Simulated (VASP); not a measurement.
# Si14GeC16 (a cell with a defect) in VASP: notebook

Runs on Si14GeC16 (a cell with a defect). Level: PBE. Tasks: single point.

Everything below comes from runs of VASP 6.6.1. Logs are shortened: lines on timing, memory, paths and dates and some standing lists are left out, and cuts for length are marked.

## (1) The cell of the first run

The cell holds a defect, 31 atoms: a = 6.188 Å, b = 6.188 Å, c = 10.129 Å, α = 90.00°, β = 90.00°, γ = 120.00°.

## (2) Single point, PBE

INCAR

```
SYSTEM = Si14GeC16
PREC = Accurate
ENCUT = 520
EDIFF = 1E-6
ISMEAR = -1
SIGMA = 0.01
LREAL = Auto
LASPH = .True.
NELM = 120
ALGO = Normal
ISIF = 2
LWAVE = .False.
LCHARG = .False.
GGA = PE
NBANDS = 88
NELECT = 136.0
GGA_COMPAT = .False.
```

KPOINTS

```
Automatic mesh
0
Gamma
  1 1 1
  0.25 0.25 0.25
```

POSCAR

```
Si14GeC16
1.0
    6.1879230300      0.0000000600      0.0000000000
   -3.0939615600      5.3588985100      0.0000000000
    0.0000000000      0.0000000000     10.1287833600
Si Ge C
14 1 16
Direct
    0.3322008588      0.1623608132      0.9313060505
   -0.0047399300     -0.0000829503      0.1866679135
    0.3373978928      0.6658362149      0.9363873633
    0.1568146143      0.8365033888      0.4404506963
    0.0106975666      0.5119846172      0.6863118424
    0.0010238920      0.5029252830      0.1867763148
    0.8314443463      0.1705994314      0.9360541184
    0.6664573207      0.3333500337      0.4385013495
    0.4921731560     -0.0062989743      0.6853696295
    0.4956183179     -0.0023272629      0.1869173666
    0.8395912716      0.6696300711      0.9329679927
    0.6682758864      0.8340520979      0.4392395057
    0.5129653454      0.4904794803      0.6912249330
    0.4982844416      0.4999731820      0.1843103683
    0.1625848239      0.3225283227      0.4425515552
    0.3481893254      0.1622144349      0.7531332152
    0.1649142146      0.3357486345      0.2436533640
   -0.0149386607     -0.0161432190      0.4963953055
   -0.0018548471      0.0023779106     -0.0009219574
    0.3436336375      0.6613932416      0.7496331435
    0.1637141167      0.8351963900      0.2493166448
   -0.0023317933      0.5043272259      0.5008730805
    0.0041972265      0.5045132092      0.0020529408
    0.8119099966      0.1930382017      0.7538692240
    0.6648401086      0.3342698795      0.2495729754
    0.4954125648     -0.0033082929      0.4983788114
    0.4976647055     -0.0013734105      0.0021804656
    0.8425614566      0.6536132432      0.7545792970
    0.6590096542      0.8313513196      0.2482973358
    0.5108107313      0.5034171336      0.5024962442
    0.5030869097      0.4994125999     -0.0009038092
```

Potentials or basis: VASP PAW PBE potentials, release 64 (Si, Ge_d, C).

Command:

```bash
$ cat potpaw_PBE.64/Si/POTCAR potpaw_PBE.64/Ge_d/POTCAR potpaw_PBE.64/C/POTCAR > POTCAR
$ mpirun -np 1 vasp_std > vasp.out
```

OUTCAR:

```text
SYSTEM = Si14GeC16
   PREC = Accurate
   ENCUT = 520
   EDIFF = 1E-6
   ISMEAR = -1
   LREAL = Auto
   LASPH = .True.
   NELM = 120
   ISIF = 2
   GGA = PE
   NELECT = 136.0

 ion  position               nearest neighbor table
   1  0.332  0.162  0.931-  16 1.81  27 1.90  19 1.92  31 1.93  13 3.00  11 3.05   9 3.05   7 3.06
                             3 3.09   3 3.10   7 3.12  10 3.13  14 3.14  11 3.14
   2  0.995  1.000  0.187-  17 1.89  21 1.89  19 1.90  29 1.91  14 3.08  10 3.08   6 3.09   6 3.09
                            12 3.10  10 3.10  14 3.10   4 3.10   7 3.11  11 3.12
   3  0.337  0.666  0.936-  31 1.89  20 1.89  27 1.90  23 1.91  14 3.06   5 3.08   1 3.09   7 3.09
                             9 3.09  11 3.09  11 3.10   7 3.10  10 3.10   1 3.10   6 3.11  13 3.11
   4  0.157  0.837  0.440-  18 1.80  22 1.88  26 1.91  21 1.94  15 2.99  12 3.02   5 3.04   9 3.06
                             8 3.07   2 3.10   8 3.11   6 3.13  10 3.15
   5  0.011  0.512  0.686-  28 1.80  24 1.86  22 1.88  20 1.90   9 2.98  13 3.02   4 3.04  11 3.06
                             3 3.08   8 3.12   7 3.12
   6  0.001  0.503  0.187-  17 1.87  23 1.87  21 1.89  25 1.91  10 3.06  14 3.09   2 3.09   2 3.09
                             7 3.10  14 3.10   3 3.11  11 3.11   8 3.12  10 3.13   4 3.13
   7  0.831  0.171  0.936-  24 1.86  19 1.90  27 1.91  23 1.91  11 3.06   1 3.06   3 3.09   3 3.10
                             6 3.10   2 3.11  10 3.11   5 3.12   9 3.12   1 3.12  11 3.13
   8  0.666  0.333  0.439-  30 1.86  22 1.88  26 1.90  25 1.91  13 3.05   4 3.07  12 3.09   9 3.09
                            12 3.10   4 3.11   5 3.12   6 3.12  10 3.12  14 3.14
   9  0.492  0.994  0.685-  16 1.81  24 1.86  26 1.89  20 1.90   5 2.98  13 3.01   1 3.05   4 3.06
                            12 3.07   3 3.09   8 3.09   7 3.12
  10  0.496  0.998  0.187-  27 1.87  29 1.87  21 1.89  25 1.91   6 3.06   2 3.08  14 3.09   3 3.10
                            14 3.10   2 3.10   7 3.11   8 3.12   6 3.13  12 3.13   1 3.13   4 3.15
  11  0.840  0.670  0.933-  28 1.81  23 1.90  19 1.91  31 1.92  13 3.01   1 3.05   5 3.06   7 3.06
                             3 3.09   3 3.10   6 3.11   2 3.12   7 3.13  14 3.13   1 3.14
  12  0.668  0.834  0.439-  18 1.79  30 1.88  26 1.90  29 1.93   4 3.02   9 3.07   8 3.09   8 3.10
                             2 3.10  10 3.13  14 3.14  13 3.15
  13  0.513  0.490  0.691-  16 1.87  28 1.88  30 1.91  20 1.92   1 3.00  11 3.01   9 3.01   5 3.02
                             8 3.05   3 3.11  12 3.15
  14  0.498  0.500  0.184-  31 1.88  17 1.88  29 1.89  25 1.90   3 3.06   2 3.08   6 3.09  10 3.09
                            10 3.10   6 3.10   2 3.10  11 3.13   1 3.14   8 3.14  12 3.14
  15  0.163  0.323  0.443-  18 1.90  22 1.95  30 1.96  17 2.02   4 2.99
  16  0.348  0.162  0.753-   1 1.81   9 1.81  13 1.87
  17  0.165  0.336  0.244-   6 1.87  14 1.88   2 1.89  15 2.02
  18  0.985  0.984  0.496-  12 1.79   4 1.80  15 1.90
  19  0.998  0.002  0.999-   2 1.90   7 1.90  11 1.91   1 1.92
  20  0.344  0.661  0.750-   3 1.89   5 1.90   9 1.90  13 1.92
  21  0.164  0.835  0.249-  10 1.89   6 1.89   2 1.89   4 1.94
  22  0.998  0.504  0.501-   5 1.88   4 1.88   8 1.88  15 1.95
  23  0.004  0.505  0.002-   6 1.87  11 1.90   3 1.91   7 1.91
  24  0.812  0.193  0.754-   5 1.86   7 1.86   9 1.86
  25  0.665  0.334  0.250-  14 1.90   6 1.91  10 1.91   8 1.91
  26  0.495  0.997  0.498-   9 1.89  12 1.90   8 1.90   4 1.91
  27  0.498  0.999  0.002-  10 1.87   3 1.90   1 1.90   7 1.91
  28  0.843  0.654  0.755-   5 1.80  11 1.81  13 1.88
  29  0.659  0.831  0.248-  10 1.87  14 1.89   2 1.91  12 1.93
  30  0.511  0.503  0.502-   8 1.86  12 1.88  13 1.91  15 1.96
  31  0.503  0.499  0.999-  14 1.88   3 1.89  11 1.92   1 1.93

  LATTYP: Found a hexagonal cell.
 ALAT       =     6.1879230300
 C/A-ratio  =     1.6368631786

  Lattice vectors:

 A1 = (   6.1879230300,   0.0000000600,   0.0000000000)
 A2 = (  -3.0939615600,   5.3588985100,   0.0000000000)
 A3 = (   0.0000000000,   0.0000000000,  10.1287833600)

Analysis of symmetry for initial positions (statically):
=====================================================================
 Subroutine PRICEL returns:
 Original cell was already a primitive cell.

 Routine SETGRP: Setting up the symmetry group for a
 hexagonal supercell.

 Subroutine GETGRP returns: Found  1 space group operations
 (whereof  1 operations were pure point group operations)
 out of a pool of 24 trial point group operations.

The static configuration has the point symmetry C_1 .

Analysis of symmetry for dynamics (positions and initial velocities):
=====================================================================
 Subroutine PRICEL returns:
 Original cell was already a primitive cell.

 Routine SETGRP: Setting up the symmetry group for a
 hexagonal supercell.

 Subroutine GETGRP returns: Found  1 space group operations
 (whereof  1 operations were pure point group operations)
 out of a pool of 24 trial point group operations.

The dynamic configuration has the point symmetry C_1 .

 Subroutine INISYM returns: Found  1 space group operations
 (whereof  1 operations are pure point group operations),
 and found     1 'primitive' translations
[... 96 lines left out ...]

  Length of vectors
     0.186605511  0.186605511  0.098728541

  Shift w.r.t. Gamma in fractional coordinates (k-lattice)
     0.250000000  0.250000000  0.250000000

 Subroutine IBZKPT returns following result:
 ===========================================

 Found      6 irreducible k-points:

 Following reciprocal coordinates:
            Coordinates               Weight
  0.250000  0.250000  0.250000      2.000000
 -0.250000  0.500000  0.250000      2.000000
  0.500000  0.250000  0.250000      2.000000
 -0.250000 -0.250000  0.250000      2.000000
  0.250000  0.500000  0.250000      2.000000
  0.500000 -0.250000  0.250000      2.000000
   k-points           NKPTS =      6   k-points in BZ     NKDIM =      6   number of bands    NBANDS=     88
   number of dos      NEDOS =    301   number of ions     NIONS =     31
   total plane-waves  NPLWV = 184320
   dimension x,y,z NGX =    48 NGY =   48 NGZ =   80
   dimension x,y,z NGXF=    96 NGYF=   96 NGZF=  160
   ions per type =              14   1  16
   NGX,Y,Z   is equivalent  to a cutoff of  12.90, 12.90, 13.13 a.u.
   NGXF,Y,Z  is equivalent  to a cutoff of  25.79, 25.79, 26.26 a.u.
 SYSTEM =  Si14GeC16
   PREC   = accura    normal or accurate (medium, high low for compatibility)
   ISTART =      0    job   : 0-new  1-cont  2-samecut
   ICHARG =      2    charge: 1-file 2-atom 10-const
   ISPIN  =      1    spin polarized calculation?
   LNONCOLLINEAR =      F non collinear calculations
   LSORBIT =      F    spin-orbit coupling
   LASPH  =      T    aspherical Exc in radial PAW
   ENCUT  =  520.0 eV  38.22 Ry    6.18 a.u.  11.51 11.51 18.83*2*pi/ulx,y,z
   NELM   =    120;   NELMIN=  2; NELMDL= -5     # of ELM steps
   EDIFF  = 0.1E-05   stopping-criterion for ELM
   LREAL  =      T    real-space projection
   EDIFFG = 0.1E-04   stopping-criterion for IOM
   NSW    =      0    number of steps for IOM
   IBRION =     -1    ionic relax: 0-MD 1-quasi-New 2-CG
   NFREE  =      0    steps in history (QN), initial steepest desc. (CG)
   ISIF   =      2    stress and relaxation
   ISYM   =      2    0-nonsym 1-usesym 2-fastsym
   POTIM  = 0.5000    time-step for ionic-motion
   TEBEG  =    0.0;   TEEND  =   0.0 temperature during run
   PSTRESS=    0.0 pullay stress
   NELECT =     136.0000    total number of electrons
   NUPDOWN=      -1.0000    fix difference up-down
   EMIN   =  10.00;   EMAX   =-10.00  energy-range for DOS
   EFERMI =   0.00;   METHOD = LEGACY
   ISMEAR =    -1;   SIGMA  =   0.01  broadening in eV -4-tet -1-fermi 0-gaus
   EFERMI_NEDOS =   21; number of points for ismear=-14 and -15
   IALGO  =     38    algorithm
   IMIX   =      4    mixing-type and parameters
     AMIX     =   0.40;   BMIX     =  1.00
     AMIX_MAG =   1.60;   BMIX_MAG =  1.00
  volume/ion in A,a.u.               =      10.83        73.12
  Fermi-wavevector in a.u.,A,eV,Ry     =   1.211142  2.288727 19.957924  1.466866
  Thomas-Fermi vector in A             =   2.346667
   LORBIT       =      0    0 simple, 1 ext, 2 COOP (PROOUT), +10 PAW based schemes
   GGA     = PE    functional components
   LHFCALC =     F    Hartree Fock is set to
   AEXX    =    0.0000 exact exchange contribution
   IVDW    =     0    specifies the selected vdW correction
   LEPSILON=     F    determine dielectric tensor
   LRPA    =     F    only Hartree local field effects (RPA)
 non-spin polarized calculation
  energy-cutoff  :      520.00
  volume of cell :      335.88
 maximum number of plane-waves:      9024
 NGX is ok and might be reduce to    48
   NGX = 23   NGY = 23   NGZ = 37

 number of electron     136.0000001 magnetization

 Free energy of the ion-electron system (eV)
  ---------------------------------------------------
  ext. energy  EPLUGINS =         0.00000000
  ---------------------------------------------------
  free energy    TOTEN  =      -214.66952654 eV

  energy without entropy =     -214.66947313  energy(sigma->0) =     -214.66949983

 E-fermi :   8.6183     XC(G=0): -11.2376

 val. band max:        8.5447173937   @ k =  -0.2500   0.5000   0.2500
 cond. band min:       8.6934908389   @ k =   0.2500   0.5000   0.2500
 fundamental gap:      0.1487734452
 Fermi energy:         8.6183121713

 k-point     1 :       0.2500    0.2500    0.2500
  band No.  band energies     occupation
      1     -16.3132      2.00000
      2     -16.3040      2.00000
      3     -16.2818      2.00000
      4     -16.2284      2.00000
      5     -16.2233      2.00000
      6      -7.2747      2.00000
[... 487 lines left out ...]
     79      12.8609      0.00000
     80      13.0413      0.00000
 [bands above 80 left out]

------------------------ aborting loop because EDIFF is reached ----------------------------------------

  FORCE on cell =-STRESS in cart. coord.  units (eV):
  Direction    XX          YY          ZZ          XY          YZ          ZX
  --------------------------------------------------------------------------------------
  -------------------------------------------------------------------------------------
  Total       21.0048412     19.4231088     35.1164441     -1.2986958      1.2275752      0.2937683
  in kB      100.1964340     92.6513187    167.5110248     -6.1949855      5.8557292      1.4013213
  external PRESSURE =     120.1195925 kB  Pullay stress =       0.0000000 kB

 VOLUME and BASIS-vectors are now :
 -----------------------------------------------------------------------------
  energy-cutoff  :      520.00
  volume of cell :      335.88
      direct lattice vectors                 reciprocal lattice vectors
     6.187923030  0.000000060  0.000000000     0.161605112  0.093302757  0.000000000
    -3.093961560  5.358898510  0.000000000    -0.000000002  0.186605511  0.000000000
     0.000000000  0.000000000 10.128783360     0.000000000  0.000000000  0.098728541

 POSITION                                       TOTAL-FORCE (eV/Angst)
 -----------------------------------------------------------------------------------
      1.55330      0.87008      9.43300        -0.128117      0.169432      0.220457
      3.06489      5.35845      1.89072        -0.018872      0.039849     -0.026247
      0.02772      3.56815      9.48446        -0.119441      0.029166     -0.044090
     -1.61775      4.48274      4.46123         0.161970     -0.090055     -0.175887
     -1.51787      2.74367      6.95150         0.152670     -0.572660      0.124098
     -1.54970      2.69513      1.89182        -0.115002      0.103453     -0.054687
[... 23 lines left out ...]
      1.60330      2.69776      5.08968        -0.101194     -0.141436      0.120171
      1.56790      2.67630     10.11963         0.085426     -0.092085     -0.015142
 -----------------------------------------------------------------------------------
    total drift:                                0.024621     -0.027331     -0.002685

  FREE ENERGIE OF THE ION-ELECTRON SYSTEM (eV)
  ---------------------------------------------------
  free  energy   TOTEN  =      -214.6695265351 eV

  energy  without entropy=     -214.6694731266  energy(sigma->0) =     -214.66949983
```

It took 5.3 min on 1 thread of Intel Xeon Platinum 8375C at 2.90GHz (Ice Lake), shared host; peak memory 0.48 GiB.

Results:

| Quantity | Value |
| --- | --- |
| Free energy | -214.6695 eV |
| Largest force | 0.663 eV/Å |

Forces on the atoms (eV/Å):
```
Si  -0.128  0.169  0.220
Si  -0.019  0.040 -0.026
Si  -0.119  0.029 -0.044
Si   0.162 -0.090 -0.176
Si   0.153 -0.573  0.124
Si  -0.115  0.103 -0.055
Si  -0.046  0.087 -0.461
Si   0.135 -0.090  0.024
Si   0.539  0.143  0.086
Si  -0.140  0.091  0.023
Si  -0.124 -0.005  0.102
Si   0.058 -0.106 -0.001
Si  -0.147  0.283 -0.162
Si  -0.123  0.038  0.018
Ge  -0.024 -0.099  0.083
C   -0.325  0.429 -0.078
C    0.254 -0.071  0.026
C    0.093  0.297  0.047
C    0.126 -0.092  0.096
C   -0.196  0.111 -0.007
C    0.159 -0.141  0.027
C   -0.167  0.072 -0.117
C    0.045 -0.103  0.043
C    0.291 -0.092  0.178
C    0.151 -0.100 -0.016
C   -0.104  0.104 -0.029
C    0.110 -0.040 -0.009
C   -0.653 -0.047 -0.103
C    0.169 -0.115  0.083
C   -0.101 -0.141  0.120
C    0.085 -0.092 -0.015
```

Caveat: the k points lie up to 1.17 Å⁻¹ apart; the cell carries a net charge on a neutralising background, which shifts energy and pressure; the cell is charged against a uniform background, so pressure and absolute levels hang on convention.

[end of part 1 of 2]
